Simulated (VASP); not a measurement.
# Sc2CCl2 (Cm) in VASP: single point with LDA

Aim: the single point of Sc2CCl2 with LDA.

All numbers are computed with VASP 6.6.1; they aren't measurements. Logs are shortened: lines on timing, memory, paths and dates and some standing lists are left out, and cuts for length are marked.

## (1) The cell of the first run

It takes space group Cm (No. 8, monoclinic). Conventional cell: a = 5.965 Å, b = 3.444 Å, c = 10.071 Å, α = 90.00°, β = 90.00°, γ = 90.00°. Sc (site symmetry m) has 3 C at 2.33 to 2.44 Å and 3 Cl at 2.59 Å and 3 Sc at 3.16 Å within 3.2 Å. Within 3.0 Å of Sc (site symmetry m) lie 3 C at 2.24 to 2.35 Å and 3 Cl at 2.59 Å. C (site symmetry m) has 6 Sc at 2.24 to 2.44 Å within 3.0 Å. Cl (site symmetry m) has 3 Sc at 2.59 Å and 6 Cl at 3.44 Å and 3 C at 3.45 to 3.52 Å within 3.6 Å. Within 3.6 Å of Cl (site symmetry m) lie 3 Sc at 2.59 Å and 6 Cl at 3.44 Å and 3 C at 3.51 to 3.58 Å.

## (2) Single point, LDA

Input file INCAR:

```
SYSTEM = Sc2CCl2
ALGO = Normal
EDIFF = 1E-7
ENCUT = 520
GGA = CA
ISIF = 2
ISMEAR = 0
LASPH = .TRUE.
LCHARG = .FALSE.
LREAL = .FALSE.
LWAVE = .FALSE.
NBANDS = 28
NELM = 100
PREC = Accurate
SIGMA = 0.05
```

Input file KPOINTS:

```
k-points
0
G
  9 9 4
  0 0 0
```

Input file POSCAR:

```
Sc2CCl2
1.0
    3.4439292923      0.0000000000      0.0000000000
   -1.7219646462      2.9825302560      0.0000000000
    0.0000000000      0.0000000000     10.0712158900
Sc C Cl
2 1 2
Direct
    0.6666666667      0.3333333333      0.6221420300
    0.3333333333      0.6666666667      0.3778579700
    0.0142565507      0.0285131015      0.4947760279
    0.6666666667      0.3333333333      0.2124955600
    0.3333333333      0.6666666667      0.7875044400
```

Potentials or basis: VASP PAW LDA potentials, release 64 (Sc_sv, C, Cl).

On the command line:

```bash
cat potpaw_LDA.64/Sc_sv/POTCAR potpaw_LDA.64/C/POTCAR potpaw_LDA.64/Cl/POTCAR > POTCAR
mpirun -np 1 vasp_std > vasp.out
```

OUTCAR:

```text
SYSTEM = Sc2CCl2
   EDIFF = 1E-7
   ENCUT = 520
   GGA = CA
   ISIF = 2
   ISMEAR = 0
   LASPH = .TRUE.
   LREAL = .FALSE.
   NELM = 100
   PREC = Accurate

 ion  position               nearest neighbor table
   1  0.667  0.333  0.622-   3 2.33   3 2.33   3 2.44   5 2.59   5 2.59   5 2.59   2 3.16   2 3.16
                             2 3.16
   2  0.333  0.667  0.378-   3 2.24   3 2.35   3 2.35   4 2.59   4 2.59   4 2.59   1 3.16   1 3.16
                             1 3.16
   3  0.014  0.029  0.495-   2 2.24   1 2.33   1 2.33   2 2.35   2 2.35   1 2.44
   4  0.667  0.333  0.212-   2 2.59   2 2.59   2 2.59
   5  0.333  0.667  0.788-   1 2.59   1 2.59   1 2.59

  LATTYP: Found a hexagonal cell.
 ALAT       =     3.4439292923
 C/A-ratio  =     2.9243387524

  Lattice vectors:

 A1 = (   3.4439292923,   0.0000000000,   0.0000000000)
 A2 = (  -1.7219646462,   2.9825302560,   0.0000000000)
 A3 = (   0.0000000000,   0.0000000000,  10.0712158900)

Analysis of symmetry for initial positions (statically):
=====================================================================
 Subroutine PRICEL returns:
 Original cell was already a primitive cell.

 Routine SETGRP: Setting up the symmetry group for a
 hexagonal supercell.

 Subroutine GETGRP returns: Found  2 space group operations
 (whereof  2 operations were pure point group operations)
 out of a pool of 24 trial point group operations.

The static configuration has the point symmetry C_1h.

Analysis of symmetry for dynamics (positions and initial velocities):
=====================================================================
 Subroutine PRICEL returns:
 Original cell was already a primitive cell.

 Routine SETGRP: Setting up the symmetry group for a
 hexagonal supercell.

 Subroutine GETGRP returns: Found  2 space group operations
 (whereof  2 operations were pure point group operations)
 out of a pool of 24 trial point group operations.

The dynamic configuration has the point symmetry C_1h.

 Subroutine INISYM returns: Found  2 space group operations
 (whereof  2 operations are pure point group operations),
 and found     1 'primitive' translations

----------------------------------------------------------------------------------------

                                     Primitive cell
[... 96 lines left out ...]
   NELM   =    100;   NELMIN=  2; NELMDL= -5     # of ELM steps
   EDIFF  = 0.1E-06   stopping-criterion for ELM
   LREAL  =      F    real-space projection
   EDIFFG = 0.1E-05   stopping-criterion for IOM
   NSW    =      0    number of steps for IOM
   IBRION =     -1    ionic relax: 0-MD 1-quasi-New 2-CG
   NFREE  =      0    steps in history (QN), initial steepest desc. (CG)
   ISIF   =      2    stress and relaxation
   ISYM   =      2    0-nonsym 1-usesym 2-fastsym
   POTIM  = 0.5000    time-step for ionic-motion
   TEBEG  =    0.0;   TEEND  =   0.0 temperature during run
   PSTRESS=    0.0 pullay stress
   NELECT =      40.0000    total number of electrons
   NUPDOWN=      -1.0000    fix difference up-down
   EMIN   =  10.00;   EMAX   =-10.00  energy-range for DOS
   EFERMI =   0.00;   METHOD = LEGACY
   ISMEAR =     0;   SIGMA  =   0.05  broadening in eV -4-tet -1-fermi 0-gaus
   EFERMI_NEDOS =   21; number of points for ismear=-14 and -15
   IALGO  =     38    algorithm
   IMIX   =      4    mixing-type and parameters
     AMIX     =   0.40;   BMIX     =  1.00
     AMIX_MAG =   1.60;   BMIX_MAG =  1.00
  volume/ion in A,a.u.               =      20.69       139.62
  Fermi-wavevector in a.u.,A,eV,Ry     =   1.192672  2.253824 19.353844  1.422467
  Thomas-Fermi vector in A             =   2.328705
   LORBIT       =      0    0 simple, 1 ext, 2 COOP (PROOUT), +10 PAW based schemes
   GGA     = CA    functional components
   LHFCALC =     F    Hartree Fock is set to
   AEXX    =    0.0000 exact exchange contribution
   IVDW    =     0    specifies the selected vdW correction
   LEPSILON=     F    determine dielectric tensor
   LRPA    =     F    only Hartree local field effects (RPA)
 non-spin polarized calculation
 Gauss-broadening in eV      SIGMA  =   0.05
  energy-cutoff  :      520.00
  volume of cell :      103.45
 maximum number of plane-waves:      2809
 NGX is ok and might be reduce to    28
   NGX = 13   NGY = 13   NGZ = 37

 number of electron      39.9999993 magnetization

 Free energy of the ion-electron system (eV)
  ---------------------------------------------------
  ext. energy  EPLUGINS =         0.00000000
  ---------------------------------------------------
  free energy    TOTEN  =       -36.07544610 eV

  energy without entropy =      -36.07544610  energy(sigma->0) =      -36.07544610

 E-fermi :   2.3070     XC(G=0):  -9.4321

 val. band max:        2.0570437060   @ k =   0.0000   0.0000   0.0000
 cond. band min:       2.8798037478   @ k =   0.0000   0.4444   0.2500
 fundamental gap:      0.8227600418
 Fermi energy:         2.3069702703

 k-point     1 :       0.0000    0.0000    0.0000
  band No.  band energies     occupation
      1     -45.8398      2.00000
      2     -45.5692      2.00000
      3     -24.9317      2.00000
      4     -24.7365      2.00000
      5     -24.7068      2.00000
      6     -24.5693      2.00000
[... 733 lines left out ...]
     27       7.2124      0.00000
     28       7.5272      0.00000

 [... further k-points ...]

------------------------ aborting loop because EDIFF is reached ----------------------------------------

  FORCE on cell =-STRESS in cart. coord.  units (eV):
  Direction    XX          YY          ZZ          XY          YZ          ZX
  --------------------------------------------------------------------------------------
  -------------------------------------------------------------------------------------
  Total       -3.3744979     -3.1615928     -2.6705934      0.0000000     -0.1832442      0.0000000
  in kB      -52.2635312    -48.9661014    -41.3616028      0.0000000     -2.8380483      0.0000000
  external PRESSURE =     -47.5304118 kB  Pullay stress =       0.0000000 kB

 VOLUME and BASIS-vectors are now :
 -----------------------------------------------------------------------------
  energy-cutoff  :      520.00
  volume of cell :      103.45
      direct lattice vectors                 reciprocal lattice vectors
     3.443929292  0.000000000  0.000000000     0.290366008  0.167642893  0.000000000
    -1.721964646  2.982530256  0.000000000     0.000000000  0.335285786  0.000000000
     0.000000000  0.000000000 10.071215890     0.000000000  0.000000000  0.099292877

 POSITION                                       TOTAL-FORCE (eV/Angst)
 -----------------------------------------------------------------------------------
      1.72196      0.99418      6.26573        -0.000000      0.055821     -0.292485
     -0.00000      1.98835      3.80549        -0.000000      0.202293     -0.337538
     -0.00000      0.08504      4.98300         0.000000     -0.427311      0.723589
      1.72196      0.99418      2.14009        -0.000000      0.089013      0.365083
     -0.00000      1.98835      7.93113        -0.000000      0.080184     -0.458649
 -----------------------------------------------------------------------------------
    total drift:                                0.000000      0.000037     -0.000126

  FREE ENERGIE OF THE ION-ELECTRON SYSTEM (eV)
  ---------------------------------------------------
  free  energy   TOTEN  =       -36.0754460964 eV

  energy  without entropy=      -36.0754460964  energy(sigma->0) =      -36.07544610
```

stdout:

```text
POSCAR found type information on POSCAR ScC Cl
 POSCAR found :  3 types and       5 ions
 scaLAPACK will be used
 LDA part: xc-table for (Slater(with rela. corr.)+CA(PZ))
 , standard interpolation
 POSCAR, INCAR and KPOINTS ok, starting setup
 FFT: planning ... GRIDC
 FFT: planning ... GRID_SOFT
 FFT: planning ... GRID
 WAVECAR not read
 entering main loop
```

Wall time 4.5 min (1 thread of Intel Xeon Platinum 8488C (Sapphire Rapids), shared host); peak memory 0.38 GiB.

What came out:

```
Free energy            : -36.0754 eV
Pressure               : -4.8 GPa
Largest force          : 0.840 eV/Å
Band gap on the k mesh : 0.82 eV (least direct gap 1.11 eV)
```

Forces on the atoms (eV/Å):
```
Sc   0.000  0.056 -0.292
Sc   0.000  0.202 -0.338
C    0.000 -0.427  0.724
Cl   0.000  0.089  0.365
Cl   0.000  0.080 -0.459
```

Caveat: the cell differs from its parent crystal (all C atoms moved -0.100 Å, as atom 3 towards its neighbour atom 1 (Sc) at 2.338 Å); the cell stands under tension. A k mesh can miss the band edges.
